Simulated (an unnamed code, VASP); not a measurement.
# Be2C in two plane-wave programs

One calculation is typed for both programs; each brings its own data sets. How far apart do they land? The cell is taken from a series of runs on this material, whose earlier steps may have relaxed, scaled, displaced or heated it; both programs get it as it stands.

Method: plane waves, with VASP 6.6.1 beside it; PBEsol, in the unnamed code.

### 1. The starting structure

Symmetry: Fm-3m, No. 225, cubic system. Conventional cell: a = 4.330 Å, b = 4.330 Å, c = 4.330 Å, α = 90.00°, β = 90.00°, γ = 90.00°. Nearest to Be lie 4 C at 1.87 Å. C has 8 Be at 1.87 Å nearest. Farther neighbours are not listed.

### 2. VASP: relaxation of cell and atoms, PBEsol

The relaxed volume is the usual yardstick between codes: in a stiff, nearly cubic crystal its relative difference is about their pressure difference at one cell divided by the bulk modulus.

Lines of VASP's logs that name or quote its potential files are left out.

The input, INCAR:

```
ALGO = Normal
EDIFF = 1E-6
EDIFFG = -0.005
ENCUT = 600
GGA = PS
IBRION = 2
ISIF = 3
ISMEAR = 0
LASPH = T
LCHARG = F
LREAL = F
LWAVE = F
NELM = 60
NSW = 80
PREC = Accurate
SIGMA = 0.02
```

The input, POSCAR:

```
Be2C
1.0
    0.0000000000      2.1650000000      2.1650000000
    2.1650000000      0.0000000000      2.1650000000
    2.1650000000      2.1650000000      0.0000000000
Be C
2 1
Direct
    0.2500000000      0.2500000000      0.2500000000
    0.7500000000      0.7500000000      0.7500000000
    0.0000000000      0.0000000000      0.0000000000
```

The input, KPOINTS:

```
k-points
0
Gamma
  10 10 10
```

The projector-augmented-wave data sets are Be and C (PBE family, release 64).

Run with:

```
mpirun -np 1 vasp_std > vasp.out
```

Numbers of over 12 decimals in the logs are rounded to 6 here.

The program printed:

```text
[banner, memory and clock lines left out]
POSCAR found type information on POSCAR BeC
 POSCAR found :  2 types and       3 ions
|                                                                             |
|                                                                             |
|     You enforced a specific xc type in the INCAR file but a different       |
|     [... a line on the potential file left out ...]
|     I HOPE YOU KNOW WHAT YOU ARE DOING!                                     |
|                                                                             |

 LDA part: xc-table for (Slater+PW92), standard interpolation
 POSCAR, INCAR and KPOINTS ok, starting setup
 FFT: planning ... GRIDC
 FFT: planning ... GRID_SOFT
 FFT: planning ... GRID
 WAVECAR not read
 entering main loop
N       E                     dE             d eps       ncg     rms          rms(c)
DAV:   1     0.552895427907E+01    0.55290E+01   -0.42967E+03   752   0.101E+03
DAV:   2    -0.189395939776E+02   -0.24469E+02   -0.23297E+02  1152   0.140E+02
DAV:   3    -0.194509710651E+02   -0.51138E+00   -0.51138E+00   984   0.198E+01
DAV:   4    -0.194526137248E+02   -0.16427E-02   -0.16427E-02  1136   0.121E+00
DAV:   5    -0.194526157493E+02   -0.20245E-05   -0.20245E-05   992   0.299E-02    0.522E+00
DAV:   6    -0.184776117115E+02    0.97500E+00   -0.39295E+00   792   0.110E+01    0.212E+00
DAV:   7    -0.184242942147E+02    0.53317E-01   -0.15154E-01  1112   0.300E+00    0.122E+00
DAV:   8    -0.184117214338E+02    0.12573E-01   -0.99541E-03   800   0.124E+00    0.152E-01
DAV:   9    -0.184117280118E+02   -0.65780E-05   -0.79033E-05  1256   0.929E-02    0.115E-01
DAV:  10    -0.184117486966E+02   -0.20685E-04   -0.11129E-04   872   0.724E-02    0.121E-02
DAV:  11    -0.184117447642E+02    0.39324E-05   -0.14253E-05   936   0.235E-02    0.473E-03
DAV:  12    -0.184117444231E+02    0.34105E-06   -0.25542E-06   720   0.109E-02
   1 F= -.18411744E+02 E0= -.18411744E+02  d E =-.184117E+02
       N       E                     dE             d eps       ncg     rms          rms(c)
DAV:   1    -0.184146441082E+02   -0.28993E-02   -0.45195E-02   840   0.203E+00    0.228E-01
DAV:   2    -0.184131848247E+02    0.14593E-02   -0.58520E-03   784   0.499E-01    0.630E-02
DAV:   3    -0.184131343005E+02    0.50524E-04   -0.40615E-04  1048   0.159E-01    0.184E-02
DAV:   4    -0.184131295499E+02    0.47506E-05   -0.12978E-05   888   0.268E-02    0.536E-03
DAV:   5    -0.184131295888E+02   -0.38977E-07   -0.26328E-06   600   0.110E-02
   2 F= -.18413130E+02 E0= -.18413130E+02  d E =-.138517E-02
       N       E                     dE             d eps       ncg     rms          rms(c)
DAV:   1    -0.184132613556E+02   -0.13181E-03   -0.15568E-03   848   0.376E-01    0.431E-02
DAV:   2    -0.184132092359E+02    0.52120E-04   -0.20648E-04   792   0.936E-02    0.120E-02
DAV:   3    -0.184132067570E+02    0.24789E-05   -0.14031E-05  1032   0.297E-02    0.349E-03
DAV:   4    -0.184132059340E+02    0.82297E-06   -0.41383E-07   448   0.492E-03
   3 F= -.18413206E+02 E0= -.18413206E+02  d E =-.146151E-02
[... lines that VASP prints between these steps are left out, but for these:]
 reached required accuracy - stopping structural energy minimisation
```

Parts of OUTCAR (step 2):

```text
 ion  position               nearest neighbor table
   1  0.250  0.250  0.250-   3 1.87   3 1.87   3 1.87   3 1.87   2 2.17   2 2.17   2 2.17   2 2.17
                             2 2.17   2 2.17
   2  0.750  0.750  0.750-   3 1.87   3 1.87   3 1.87   3 1.87   1 2.17   1 2.17   1 2.17   1 2.17
                             1 2.17   1 2.17
   3  0.000  0.000  0.000-   2 1.87   2 1.87   2 1.87   1 1.87   2 1.87   1 1.87   1 1.87   1 1.87

----------------------------------------------------------------------------------------

  volume of cell :      20.2957

  direct lattice vectors                    reciprocal lattice vectors
     0.000000000  2.165000000  2.165000000    -0.230946882  0.230946882  0.230946882
     2.165000000  0.000000000  2.165000000     0.230946882 -0.230946882  0.230946882
     2.165000000  2.165000000  0.000000000     0.230946882  0.230946882 -0.230946882

 Following reciprocal coordinates:
            Coordinates               Weight
  0.000000  0.000000  0.000000      1.000000
  0.100000  0.000000  0.000000      8.000000
  0.200000  0.000000  0.000000      8.000000
  0.300000  0.000000  0.000000      8.000000
  0.400000  0.000000  0.000000      8.000000
  0.500000  0.000000  0.000000      4.000000
  0.100000  0.100000  0.000000      6.000000
  0.200000  0.100000  0.000000     24.000000
  0.300000  0.100000  0.000000     24.000000
  0.400000  0.100000  0.000000     24.000000
  0.500000  0.100000  0.000000     24.000000
 -0.400000  0.100000  0.000000     24.000000
 -0.300000  0.100000  0.000000     24.000000
 -0.200000  0.100000  0.000000     24.000000
 -0.100000  0.100000  0.000000     12.000000
  0.200000  0.200000  0.000000      6.000000
  0.300000  0.200000  0.000000     24.000000
  0.400000  0.200000  0.000000     24.000000
  0.500000  0.200000  0.000000     24.000000
 -0.400000  0.200000  0.000000     24.000000
 -0.300000  0.200000  0.000000     24.000000
 -0.200000  0.200000  0.000000     12.000000
[...]
5      13.0943      0.00000
      6      13.0943      0.00000
      7      13.6936      0.00000
      8      15.9266      0.00000

 k-point     4 :       0.3000    0.0000    0.0000
  band No.  band energies     occupation
      1      -5.9156      2.00000
      2       1.7816      2.00000
      3       6.3690      2.00000
      4       6.3690      2.00000
      5      13.2300      0.00000
      6      13.2300      0.00000
      7      14.3156      0.00000
      8      16.8119      0.00000

 k-point     5 :       0.4000    0.0000    0.0000
  band No.  band energies     occupation
      1      -4.9784      2.00000
      2      -0.1357      2.00000
      3       6.0454      2.00000
      4       6.0454      2.00000
      5      12.9214      0.00000
      6      12.9214      0.00000
      7      14.7510      0.00000
      8      17.3634      0.00000

 k-point     6 :       0.5000    0.0000    0.0000
  band No.  band energies     occupation
      1      -4.4059      2.00000
      2      -1.0418      2.00000
      3       5.9373      2.00000
      4       5.9373      2.00000
      5      12.7574      0.00000
      6      12.7574      0.00000
      7      14.9166      0.00000
      8      17.5554      0.00000

 [... further k-points ...]

------------------------ aborting loop because EDIFF is reached ----------------------------------------

  FORCE on cell =-STRESS in cart. coord.  units (eV):
  Direction    XX          YY          ZZ          XY          YZ          ZX
  --------------------------------------------------------------------------------------
  augment    -0.71266    -0.71266    -0.71266    -0.00000    -0.00000    -0.00000
  -------------------------------------------------------------------------------------
  Total        0.0014562      0.0014562      0.0014562      0.0000000     -0.0000000      0.0000000
  in kB        0.1161946      0.1161946      0.1161946      0.0000000     -0.0000000      0.0000000
  external PRESSURE =       0.1161946 kB  Pullay stress =       0.0000000 kB

 VOLUME and BASIS-vectors are now :
 -----------------------------------------------------------------------------
  energy-cutoff  :      600.00
  volume of cell :       20.08
      direct lattice vectors                 reciprocal lattice vectors
     0.000000000  2.157291800  2.157291800    -0.231772076  0.231772076  0.231772076
     2.157291800  0.000000000  2.157291800     0.231772076 -0.231772076  0.231772076
     2.157291800  2.157291800  0.000000000     0.231772076  0.231772076 -0.231772076

 POSITION                                       TOTAL-FORCE (eV/Angst)
 -----------------------------------------------------------------------------------
      1.07865      1.07865      1.07865        -0.000000      0.000000     -0.000000
      3.23594      3.23594      3.23594         0.000000     -0.000000      0.000000
      0.00000      0.00000      0.00000         0.000000     -0.000000      0.000000
 -----------------------------------------------------------------------------------
    total drift:                               -0.000000     -0.000000      0.000000

  FREE ENERGIE OF THE ION-ELECTRON SYSTEM (eV)
  ---------------------------------------------------
  free  energy   TOTEN  =       -18.4132059340 eV

  energy  without entropy=      -18.4132059340  energy(sigma->0) =      -18.41320593

 reached required accuracy - stopping structural energy minimisation

[... 18 further parts left out ...]
```

CONTCAR:

```
Be2C
   1.00000000000000
     0.0000000000000000    2.1572918003627990    2.1572918003627990
     2.1572918003627990    0.0000000000000000    2.1572918003627990
     2.1572918003627990    2.1572918003627990    0.0000000000000000
  Be              C
     2     1
Direct
     0.2500000000000000    0.2500000000000000    0.2500000000000000
     0.7500000000000000    0.7500000000000000    0.7500000000000000
     0.0000000000000000    0.0000000000000000    0.0000000000000000
```

### 3. The unnamed code: relaxation of cell and atoms, PBEsol

The unnamed code runs on its default PAW (the set named soft_2) files.

The same cell, functional, mesh and smearing now go to the unnamed code, which takes its cutoff from its data sets.

The input, input.yaml:

```yaml
crystal:
  lattice:
    - [0.0, 2.165, 2.165]
    - [2.165, 0.0, 2.165]
    - [2.165, 2.165, 0.0]
  atoms:
    - { symbol: Be, position: [0.25, 0.25, 0.25] }
    - { symbol: Be, position: [0.75, 0.75, 0.75] }
    - { symbol: C, position: [0.0, 0.0, 0.0] }
kpoints:
  mp_grid: { grid: [10, 10, 10] }
hamiltonian:
  xc: pbesol
scf:
  occupations: { method: gaussian, width: 0.02 }
output:
  forces: true
  stress: true
  eigenvalues: true
relax:
  adjacent_minimum: "off"
  f_tol: 0.005
  max_steps: 60
  cell: { stress_tol: 0.03 }
```

Run with:

```
dft run input.yaml --threads 4 --pin off --max-ram 8192MiB --backend cpu --events-out ev --progress --plain --runs-dir out
```

The program printed:

```text
Engine: dft, aarch64-unknown-linux-gnu
Pseudopotentials: kind: paw
Pseudopotential: Be, paw, valence charge 2, recommended cutoff 420 eV (normal), Be.paw
Pseudopotential: C, paw, valence charge 4, recommended cutoff 420 eV (normal), C.paw
Functional definition: PBEsol
  exchange = pbesol_x
  correlation = pbesol_c
Crystal: 3 atoms, lattice volume = 20.296 Å³
Basis set: ecut = 420 eV, 411 PW (Γ), exchange–correlation on 48×48×48 points (8 copies of the dense FFT grid, shifted against one another)
Bands: 8, of which v1, the nominal top of the filled ones, is band 4 counted from 1 (3 counted from 0)
Symmetry: 48 space group operations
Space group: Fm-3m (ITA 225), of the structure as read, at distance tolerance 2.7e-5 Å
k-points: 47 of 1000
Non-local potential: Be, projectors of the file, l = 0: 2, l = 1: 2, l = 2: 1
Non-local potential: C, projectors of the file, l = 0: 2, l = 1: 2, l = 2: 1
PAW form: soft (Blöchl's): semilocal exchange-correlation on the pseudo side does not see the compensation charge
PAW frozen core: Be, regenerated for the run's functional, and the local potential with it (the file was generated under x = pbe(κ = 0.804, μ = 0.219515), c = pbe(β = 0.066725))
PAW frozen core: C, regenerated for the run's functional, and the local potential with it (the file was generated under x = pbe(κ = 0.804, μ = 0.219515), c = pbe(β = 0.066725))
PAW one-centre angular grid: Be, 110 points (default); XC on 64 Gauss nodes
PAW one-centre angular grid: C, 110 points (default); XC on 64 Gauss nodes
Initial density: superposition of atomic densities (neutral atoms: chi_scale 0, normalization atom), corrected by the library's trained network
Initial wavefunctions: pseudopotential atomic-orbital guess
Functional: x = pbesol(κ = 0.804, μ = 0.123457), c = pbesol(β = 0.046)
SCF iter   1: F=—  HF=-428.168807 eV  |F-HF|=—  |Δ(HF+E_count)|=         —  Δρ=5.28e-3  dr2=6.94e-3  ethr=1.77e-3  ⟨swp⟩=6.0  Hψ=2817  notcnv=0
preconditioner: auto → none  [insulator: Δε(μ)=1.008 eV  Ē_g=13.843 eV  σ=0.020 eV  W_gap=1.00  n_scr=0 (ndim 8)  ℏωp=23.3 eV  f_vac=0.000  D(μ)=0.00/eV (n_scr^D=0)  ε∞_Penn≈3.8]
SCF iter   2: F=—  HF=-428.166705 eV  |F-HF|=—  |Δ(HF+E_count)|=   2.10e-3  Δρ=1.34e-3  dr2=2.73e-4  ethr=8.67e-5  ⟨swp⟩=2.2  Hψ=985  notcnv=0
SCF iter   3: F=—  HF=-428.166587 eV  |F-HF|=—  |Δ(HF+E_count)|=   1.18e-4  Δρ=4.23e-4  dr2=2.41e-5  ethr=3.41e-6  ⟨swp⟩=2.6  Hψ=552  notcnv=0
SCF iter   4: F=—  HF=-428.166543 eV  |F-HF|=—  |Δ(HF+E_count)|=   4.38e-5  Δρ=4.16e-5  dr2=1.44e-7  ethr=3.01e-7  ⟨swp⟩=2.0  Hψ=521  notcnv=0
iter 5 did not close the SCF: its close was put off for the readings that it lacked (scf_convergence_deferred on its scf_iter line)
SCF iter   5: F=-428.166543 eV  HF=-428.166543 eV  |F-HF|=2.16e-9  |Δ(HF+E_count)|=   1.74e-7  Δρ=3.83e-6  dr2=3.13e-9  ethr=1.80e-9  ⟨swp⟩=2.6  Hψ=577  notcnv=0
SCF iter   6: F=-428.166543 eV  HF=-428.166543 eV  |F-HF|=5.12e-13  |Δ(HF+E_count)|=   1.04e-9  Δρ=9.68e-8  dr2=1.46e-12  ethr=3.92e-11  ⟨swp⟩=1.4  Hψ=1128  notcnv=0
SCF 1 converged in 6 iterations: F = -428.166543 eV  dr2 = 1.46e-12
  greatest PAW one-centre occupation: 0.620 electrons in one spin orbital (limit 2), on the C atom at site 2 (counted from 0), in its partial waves of l = 0
relax step   1: F+E_penalty+E_count = -428.16654267 eV  Δ(F+E_penalty+E_count) = +0.000e0 eV  max|allowed force component| = 3.701e-17 eV/Å  Δτ_max = 0.0000 Å  P = -2.699 GPa  Ω = 20.296 Å³  (6 SCF iters, dr2 threshold 1.00e-7 eV, accepted)
[...]
relax step   2: F+E_penalty+E_count = -428.16835990 eV  Δ(F+E_penalty+E_count) = -1.817e-3 eV  max|allowed force component| = 1.634e-16 eV/Å  Δτ_max = 0.0000 Å  P = -1.479 GPa  Ω = 20.173 Å³  energy of the carried Pulay correction = +2.140e-4 eV  (4 SCF iters, dr2 threshold 3.00e-7 eV, accepted)
[...]
relax step   3: F+E_penalty+E_count = -428.16928789 eV  Δ(F+E_penalty+E_count) = -9.280e-4 eV  max|allowed force component| = 1.789e-16 eV/Å  Δτ_max = 0.0000 Å  P = +0.024 GPa  Ω = 20.026 Å³  energy of the carried Pulay correction = +4.717e-4 eV  (4 SCF iters, dr2 threshold 3.00e-7 eV, accepted)
[...]
relax step   4: F+E_penalty+E_count = -428.16882324 eV  Δ(F+E_penalty+E_count) = +4.647e-4 eV  max|allowed force component| = 1.712e-16 eV/Å  Δτ_max = 0.0000 Å  P = -0.012 GPa  Ω = 20.026 Å³  stress off target by 1.22e-2 GPa  SCF on the basis re-selected at this cell (its energy is not comparable with the rows above)  (5 SCF iters)
basis re-selected at this cell: Δ(F+E_penalty+E_count) = +4.647e-4 eV, ΔP = -0.036 GPa vs the last step (what re-selecting the basis moved, of the pressure what is left beyond the Pulay correction that the steps carried, after the strain that the cell walked since its last selection, with what the two solves' SCF thresholds leave and, on support functions, any second-order correction that the steps lacked; it is no m [...]
SCF converged after 5 iterations
Free energy (F): -428.168823 eV
Harris-Foulkes:  -428.168823 eV  (|F-HF|=9.09e-13)
Internal energy: -428.168823 eV  (E = F + TS)
E sigma→0 (E₀):  -428.168823 eV
Fermi energy:    10.229928 eV
--- Per-component energies (eV) ---
  E_band       = 25.596962
  E_kinetic    = 135.756778
  E_local      = -86.313853  (includes V_loc(G=0)·N_el)
  E_nonlocal   = 35.432577
  E_hartree    = 26.929054
  E_xc         = -88.959198
  E_vxc        = -103.586562  (∫ρ·V_xc dr)
  E_paw        = -209.849093  (= ΣΔE_a)
  E_vpaw       = -9.550103  (= ΣTr[D̂ρ^β])
  E_aug_tail   = 0.000007  (compensation charges beyond the density's cutoff)
  E_ewald      = -241.205258
  E_core_change = 0.040163  (= ΣΔE_core)
  E_smearing   = -0.000000  (= −TS)
  E_closure    = 0.000000  (closes the sum)
  Σ components = -428.168823   (vs F -428.168823, Δ=0.00e0)
--- Forces (eV/Å), atoms counted from 1 ---
  atom   1  Be     0.00000000     0.00000000     0.00000000
  atom   2  Be    -0.00000000    -0.00000000    -0.00000000
  atom   3  C     -0.00000000     0.00000000     0.00000000
  max |Σ_I F_I| component: 1.39e-16 eV/Å
--- Stress (GPa, compression-positive) ---
       -0.012180      -0.000000      -0.000000
       -0.000000      -0.012180      -0.000000
        0.000000      -0.000000      -0.012180
  P = ⅓ Tr σ = -0.0122 GPa (-0.122 kbar)
--- Band table (eV; the first three rows and the last of 47) ---
  k-point 0: bands = ["-5.4254", "9.6911", "9.6911", "9.6911", "13.8079", "13.8079", "13.8079", "16.5313"]
  k-point 1: bands = ["-5.2647", "8.3486", "9.3802", "9.3802", "14.2594", "14.2594", "14.6624", "16.8976"]
  k-point 2: bands = ["-4.7884", "5.9917", "8.7849", "8.7849", "15.0072", "15.0072", "15.6096", "17.8456"]
  k-point 46: bands = ["-1.4631", "3.4374", "3.4386", "4.0427", "14.5509", "18.0480", "18.7446", "20.7077"]
--- Relaxed structure (3 steps of the walk, 3 accepted, 1 SCFs on fresh bases) ---
  F+E_penalty+E_count = -428.16882324 eV   max|allowed force component| = 1.712e-16 eV/Å   (the final SCF, on the basis selected at the relaxed cell)
  cell:  # Å, volume = 20.0261 Å³
    - [0, 2.155370, 2.155370]
    - [2.155370, 0, 2.155370]
    - [2.155370, 2.155370, 0]
  atoms:
    - { symbol: Be, position: [0.250000, 0.250000, 0.250000] }
    - { symbol: Be, position: [0.750000, 0.750000, 0.750000] }
    - { symbol: C, position: [0, 0, 0] }
```

The job ended after 0.92 s (4 threads of Arm Neoverse V2, shared host; peak memory 0.28 GiB).

### 4. Side by side

Known differences besides the potentials themselves: the cutoff is 420 eV in the unnamed code and 600 eV in VASP; the unnamed code makes its cores anew for this functional, VASP keeps those of its PBE data sets; the unnamed code adds a Pulay correction to the stress that steers its cell, VASP none. Total energies have different zeros and are not compared.

Compared:

```csv
quantity,unnamed code,VASP,difference
volume (Å³),20.03,20.08,-0.27 %
"edge a after relaxation, in the typed setting (Å)",3.048,3.051,-0.09 %
```

### 5. Summary of results

```yaml
difference_in_volume_relaxation_of_cell_and_atoms_pbesol: -0.27 %
```

**Reading.** The difference in volume is -0.27 % (relaxation of cell and atoms, PBEsol), within the 1.2 % picked in this series as the mark of a large difference, as far as the stopping tolerances let one tell. How closely two codes agree says nothing of how well the functional describes the real material.

[Lines on the potential files, build, host, timing and source positions are cut from VASP's logs without a mark.]

[Logs are printed without paths, hosts, clocks, repeated set-up lines and the standing remarks that a program may print on its own settings, such as how far it seeks lower states.]

[Hosts, paths, dates, database ids (printed as entryN), source tags and the programs' standing remarks are cut or masked in the printed files.]

[VASP runs that did not converge can be left out without a line of their own.]
